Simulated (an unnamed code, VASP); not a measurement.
# BiTe in two plane-wave programs

One calculation is typed for both programs; each brings its own data sets. How far apart do they land? The cell is taken from a series of runs on this material, whose earlier steps may have relaxed, scaled, displaced or heated it; both programs get it as it stands.

Program: the unnamed code. Level of theory: plane waves, with VASP 6.6.1 beside it; PBEsol. Results are calculated unless marked as measured.

### Step 1. Starting point

The structure is cubic, space group Fm-3m (No. 225). Conventional cell: a = 6.458 Å, b = 6.458 Å, c = 6.458 Å, α = 90.00°, β = 90.00°, γ = 90.00°. Nearest to Bi lie 6 Te at 3.23 Å. Nearest to Te lie 6 Bi at 3.23 Å. Farther neighbours and most contacts between anions are not listed.

Coordinates:

```xyz
2
Lattice="0.0000 3.2288 3.2288 3.2288 0.0000 3.2288 3.2288 3.2288 0.0000" Properties=species:S:1:pos:R:3 pbc="T T T"
Bi    0.0000    0.0000    0.0000
Te    3.2288    3.2288    3.2288
```

### Step 2. VASP: zone-centre phonons, PBEsol

Second derivatives magnify differences that forces hide, and they need a tight electronic threshold.

Lines of VASP's logs that name or quote its potential files are left out.

Contents of INCAR:

```
SYSTEM = BiTe
PREC = Accurate
ENCUT = 500
EDIFF = 1E-08
NELM = 120
ISMEAR = 1
SIGMA = 0.2
LREAL = .FALSE.
ALGO = Normal
GGA = PS
NBANDS = 16
LORBIT = 11
LWAVE = .FALSE.
LCHARG = .FALSE.
ISIF = 2
IBRION = 8
LASPH = .TRUE.
GGA_COMPAT = .FALSE.
KPAR = 2
```

Contents of POSCAR:

```
BiTe
1.0
    0.0000000000      3.2288467395      3.2288467395
    3.2288467395      0.0000000000      3.2288467395
    3.2288467395      3.2288467395      0.0000000000
Bi Te
1 1
Direct
    0.0000000000      0.0000000000      0.0000000000
    0.5000000000      0.5000000000      0.5000000000
```

Contents of KPOINTS:

```
Automatic mesh
0
Gamma
12 12 12
0 0 0
```

PAW data sets: Bi_d and Te (PBE family, release 64).

Run with:

```sh
$ mpirun -np 2 vasp_std
```

Numbers of over 12 decimals in the logs are rounded to 6 here.

Output:

```text
[banner, memory and clock lines left out]
running    2 mpi-ranks, on    1 nodes
 distrk:  each k-point on    1 cores,    2 groups
 distr:  one band on    1 cores,    1 groups

 POSCAR found type information on POSCAR BiTe
 POSCAR found :  2 types and       2 ions
|                                                                             |
|               ----> ADVICE to this user running VASP <----                  |
|                                                                             |
|     You enforced a specific xc type in the INCAR file but a different       |
|     [... a line on the potential file left out ...]
|     I HOPE YOU KNOW WHAT YOU ARE DOING!                                     |
|                                                                             |

 LDA part: xc-table for (Slater+PW92), standard interpolation
 POSCAR, INCAR and KPOINTS ok, starting setup
 FFT: planning ... GRIDC
 FFT: planning ... GRID_SOFT
 FFT: planning ... GRID
 WAVECAR not read
 entering main loop
       N       E                     dE             d eps       ncg     rms          rms(c)
DAV:   1     0.152188969737E+03    0.15219E+03   -0.98579E+03  2312   0.123E+03
DAV:   2     0.232354316918E+01   -0.14987E+03   -0.14764E+03  2504   0.330E+02
DAV:   3    -0.775347454490E+01   -0.10077E+02   -0.99893E+01  2912   0.898E+01
DAV:   4    -0.799573508210E+01   -0.24226E+00   -0.24169E+00  2856   0.161E+01
DAV:   5    -0.800638701273E+01   -0.10652E-01   -0.10652E-01  3368   0.296E+00    0.675E+00
DAV:   6    -0.797951627277E+01    0.26871E-01   -0.87215E-02  3224   0.211E+00    0.416E+00
DAV:   7    -0.798032014076E+01   -0.80387E-03   -0.25197E-02  2976   0.106E+00    0.411E-01
DAV:   8    -0.797972400295E+01    0.59614E-03   -0.45144E-03  2920   0.532E-01    0.104E-01
DAV:   9    -0.797978223229E+01   -0.58229E-04   -0.40921E-04  2920   0.147E-01    0.461E-02
DAV:  10    -0.797978138392E+01    0.84836E-06   -0.12798E-05  3016   0.228E-02    0.289E-02
DAV:  11    -0.797978011696E+01    0.12670E-05   -0.21951E-06  3384   0.921E-03    0.104E-02
DAV:  12    -0.797977961010E+01    0.50686E-06   -0.33675E-07  2896   0.513E-03    0.243E-03
DAV:  13    -0.797977967909E+01   -0.68983E-07   -0.45829E-08  3016   0.165E-03    0.568E-04
DAV:  14    -0.797977970581E+01   -0.26720E-07   -0.22285E-09  1688   0.466E-04    0.239E-04
DAV:  15    -0.797977973314E+01   -0.27332E-07   -0.15278E-09  1608   0.388E-04    0.172E-04
DAV:  16    -0.797977972839E+01    0.47476E-08   -0.20260E-10  1480   0.129E-04
   1 F= -.79797797E+01 E0= -.79805343E+01  d E =0.226373E-02
 Linear response reoptimize wavefunctions to high precision
DAV:   1    -0.797977972736E+01    0.10305E-08   -0.37847E-11  1712   0.498E-05
DAV:   2    -0.797977972740E+01   -0.38199E-10   -0.77274E-12  1488   0.264E-05
 Linear response DOF=           2
 Linear response progress:
  Degree of freedom:   1/  2
       N       E                     dE             d eps       ncg     rms          rms(c)
RMM:   1    -0.331025279270E+00   -0.33103E+00    0.18571E-01  6746   0.945E+00
RMM:   2    -0.337112103606E+00   -0.60868E-02   -0.15386E-02  8539   0.101E+00    0.534E-02
RMM:   3    -0.337024756872E+00    0.87347E-04   -0.11487E-03  9678   0.285E-01    0.378E-02
RMM:   4    -0.336727935172E+00    0.29682E-03   -0.88445E-05  9721   0.829E-02    0.354E-03
RMM:   5    -0.336773242056E+00   -0.45307E-04   -0.11596E-05 10052   0.284E-02    0.224E-03
RMM:   6    -0.336798605133E+00   -0.25363E-04   -0.23818E-06  9813   0.122E-02    0.614E-04
RMM:   7    -0.336800651978E+00   -0.20468E-05   -0.62603E-07 10054   0.523E-03    0.346E-04
RMM:   8    -0.336799922639E+00    0.72934E-06   -0.24047E-07  9375   0.231E-03    0.882E-05
RMM:   9    -0.336800319027E+00   -0.39639E-06   -0.12488E-07 10180   0.964E-04    0.116E-04
RMM:  10    -0.336799910419E+00    0.40861E-06    0.12223E-07 10021   0.401E-04    0.755E-05
RMM:  11    -0.336799767673E+00    0.14275E-06    0.89502E-08 10564   0.197E-04    0.510E-05
RMM:  12    -0.336799329229E+00    0.43844E-06    0.81309E-08  9497   0.120E-04    0.142E-05
RMM:  13    -0.336799367671E+00   -0.38442E-07    0.84529E-08  9816   0.655E-05    0.234E-06
RMM:  14    -0.336799378055E+00   -0.10384E-07    0.83535E-09 10101   0.397E-05    0.420E-06
RMM:  15    -0.336799368921E+00    0.91344E-08    0.10465E-08  7885   0.268E-05    0.353E-06
 first order change of Fermi-energy   0.80770E-04
 force on displaced ion       1 direction 1 :  -2.354   0.000   0.000
 Linear response progress:
  Degree of freedom:   2/  2
       N       E                     dE             d eps       ncg     rms          rms(c)
RMM:   1    -0.478640971611E-01   -0.47864E-01    0.52161E-02 10755   0.867E-01
RMM:   2    -0.465541383009E-01    0.13100E-02   -0.27420E-03  9615   0.245E-01    0.558E-02
RMM:   3    -0.465904507261E-01   -0.36312E-04   -0.21953E-04  9877   0.789E-02    0.385E-02
RMM:   4    -0.466198212991E-01   -0.29371E-04   -0.37346E-05 10026   0.363E-02    0.443E-03
RMM:   5    -0.466169869723E-01    0.28343E-05   -0.36557E-06 10390   0.107E-02    0.356E-03
RMM:   6    -0.466081463225E-01    0.88406E-05   -0.35737E-07  9822   0.355E-03    0.664E-04
RMM:   7    -0.466095267547E-01   -0.13804E-05   -0.65823E-09 10147   0.109E-03    0.435E-04
RMM:   8    -0.466084091749E-01    0.11176E-05   -0.31819E-07 10336   0.424E-04    0.916E-05
RMM:   9    -0.466086747725E-01   -0.26560E-06   -0.28258E-07 10863   0.152E-04    0.586E-05
RMM:  10    -0.466087190452E-01   -0.44273E-07   -0.95779E-08 10362   0.458E-05    0.456E-06
RMM:  11    -0.466087374072E-01   -0.18362E-07   -0.37623E-08 10228   0.173E-05    0.505E-06
RMM:  12    -0.466087380897E-01   -0.68253E-09    0.17357E-08  7422   0.858E-06    0.339E-07
 first order change of Fermi-energy  -0.22351E-04
 force on displaced ion       2 direction 1 :  -2.345   0.000   0.000
 Linear response finished
```

Hardware: 2 MPI ranks of Intel Xeon Platinum 8488C (Sapphire Rapids), shared host.

OUTCAR, selected parts (step 2):

```text
ion  position               nearest neighbor table
   1  0.000  0.000  0.000-   2 3.23   2 3.23   2 3.23   2 3.23   2 3.23   2 3.23
   2  0.500  0.500  0.500-   1 3.23   1 3.23   1 3.23   1 3.23   1 3.23   1 3.23

  LATTYP: Found a face centered cubic cell.
 ALAT       =     6.4576934790

 Subroutine GETGRP returns: Found 48 space group operations
 (whereof 48 operations were pure point group operations)

The static configuration has the point symmetry O_h .

 Found     72 irreducible k-points:

   k-points           NKPTS =     72   k-points in BZ     NKDIM =     72   number of bands    NBANDS=     16

   dimension x,y,z NGX =    36 NGY =   36 NGZ =   36
   dimension x,y,z NGXF=    72 NGYF=   72 NGZF=   72

   ENCUT  =  500.0 eV  36.75 Ry    6.06 a.u.   8.33  8.33  8.33*2*pi/ulx,y,z

   NELECT =      21.0000    total number of electrons

 k-points in reciprocal lattice and weights: Automatic mesh
   0.00000000  0.00000000  0.00000000       0.001
   0.08333333  0.00000000  0.00000000       0.005
   0.16666667  0.00000000  0.00000000       0.005
   0.25000000  0.00000000  0.00000000       0.005
   0.33333333  0.00000000  0.00000000       0.005
   0.41666667  0.00000000  0.00000000       0.005
   0.50000000  0.00000000  0.00000000       0.002
   0.08333333  0.08333333  0.00000000       0.003
   0.16666667  0.08333333  0.00000000       0.014
[...]
-0.33333333  0.50000000  0.16666667       0.007
  -0.25000000  0.50000000  0.25000000       0.003

 average (electrostatic) potential at core
       1-104.4325       2 -88.1752

  Total       -0.6354791     -0.6354791     -0.6354791     -0.0000000      0.0000000     -0.0000000
  in kB      -15.1230551    -15.1230551    -15.1230551     -0.0000000      0.0000000     -0.0000000
  external PRESSURE =     -15.1230551 kB  Pullay stress =       0.0000000 kB

  energy-cutoff  :      500.00
  volume of cell :       67.32
      direct lattice vectors                 reciprocal lattice vectors
     0.000000000  3.228846739  3.228846739    -0.154854052  0.154854052  0.154854052
     3.228846739  0.000000000  3.228846739     0.154854052 -0.154854052  0.154854052
     3.228846739  3.228846739  0.000000000     0.154854052  0.154854052 -0.154854052

 POSITION                                       TOTAL-FORCE (eV/Angst)
 -----------------------------------------------------------------------------------
      0.00000      0.00000      0.00000        -0.000000      0.000000      0.000000
      3.22885      3.22885      3.22885         0.000000     -0.000000     -0.000000
 -----------------------------------------------------------------------------------
    total drift:                               -0.000000      0.000000      0.000000

 Eigenvectors and eigenvalues of the dynamical matrix
 ----------------------------------------------------

   1 f  =    2.691705 THz    16.912481 2PiTHz   89.785611 cm-1    11.131992 meV
             X         Y         Z           dx          dy          dz
      0.000000  0.000000  0.000000     0.000000    0.616433    0.000000
      3.228847  3.228847  3.228847     0.000000   -0.787407    0.000000

   2 f  =    2.691705 THz    16.912481 2PiTHz   89.785611 cm-1    11.131992 meV
             X         Y         Z           dx          dy          dz
      0.000000  0.000000  0.000000    -0.616433    0.000000    0.000000
      3.228847  3.228847  3.228847     0.787407    0.000000    0.000000

   3 f  =    2.691705 THz    16.912481 2PiTHz   89.785611 cm-1    11.131992 meV
             X         Y         Z           dx          dy          dz
      0.000000  0.000000  0.000000     0.000000    0.000000   -0.616433
      3.228847  3.228847  3.228847     0.000000    0.000000    0.787407

   4 f/i=    0.002447 THz     0.015374 2PiTHz    0.081617 cm-1     0.010119 meV
             X         Y         Z           dx          dy          dz
      0.000000  0.000000  0.000000     0.787407    0.000000    0.000000
      3.228847  3.228847  3.228847     0.616433    0.000000    0.000000

   5 f/i=    0.002447 THz     0.015374 2PiTHz    0.081617 cm-1     0.010119 meV
             X         Y         Z           dx          dy          dz
      0.000000  0.000000  0.000000     0.000000   -0.787407    0.000000
      3.228847  3.228847  3.228847     0.000000   -0.616433    0.000000

   6 f/i=    0.002447 THz     0.015374 2PiTHz    0.081617 cm-1     0.010119 meV
             X         Y         Z           dx          dy          dz
      0.000000  0.000000  0.000000     0.000000    0.000000    0.787407
      3.228847  3.228847  3.228847     0.000000    0.000000    0.616433

 ELASTIC MODULI CONTR FROM IONIC RELAXATION (kBar)
 Direction    XX          YY          ZZ          XY          YZ          ZX
 --------------------------------------------------------------------------------
 XX           0.0000      0.0000      0.0000      0.0000      0.0000      0.0000
 YY           0.0000      0.0000      0.0000      0.0000      0.0000      0.0000
 ZZ           0.0000      0.0000      0.0000      0.0000      0.0000      0.0000
 XY           0.0000      0.0000      0.0000      0.0000      0.0000      0.0000
 YZ           0.0000      0.0000      0.0000      0.0000      0.0000      0.0000
 ZX           0.0000      0.0000      0.0000      0.0000      0.0000      0.0000
 --------------------------------------------------------------------------------
```

This run has no spin polarisation. Its electron count is odd, so without a moment it is a metal by construction.

(Continued in part 2 of 2.)

[Lines on the potential files, build, host, timing and source positions are cut from VASP's logs without a mark.]

[Logs are printed without paths, hosts, clocks, repeated set-up lines and the standing remarks that a program may print on its own settings, such as how far it seeks lower states.]

[Hosts, paths, dates, database ids (printed as entryN), source tags and the programs' standing remarks are cut or masked in the printed files.]

[VASP runs that did not converge can be left out without a line of their own.]
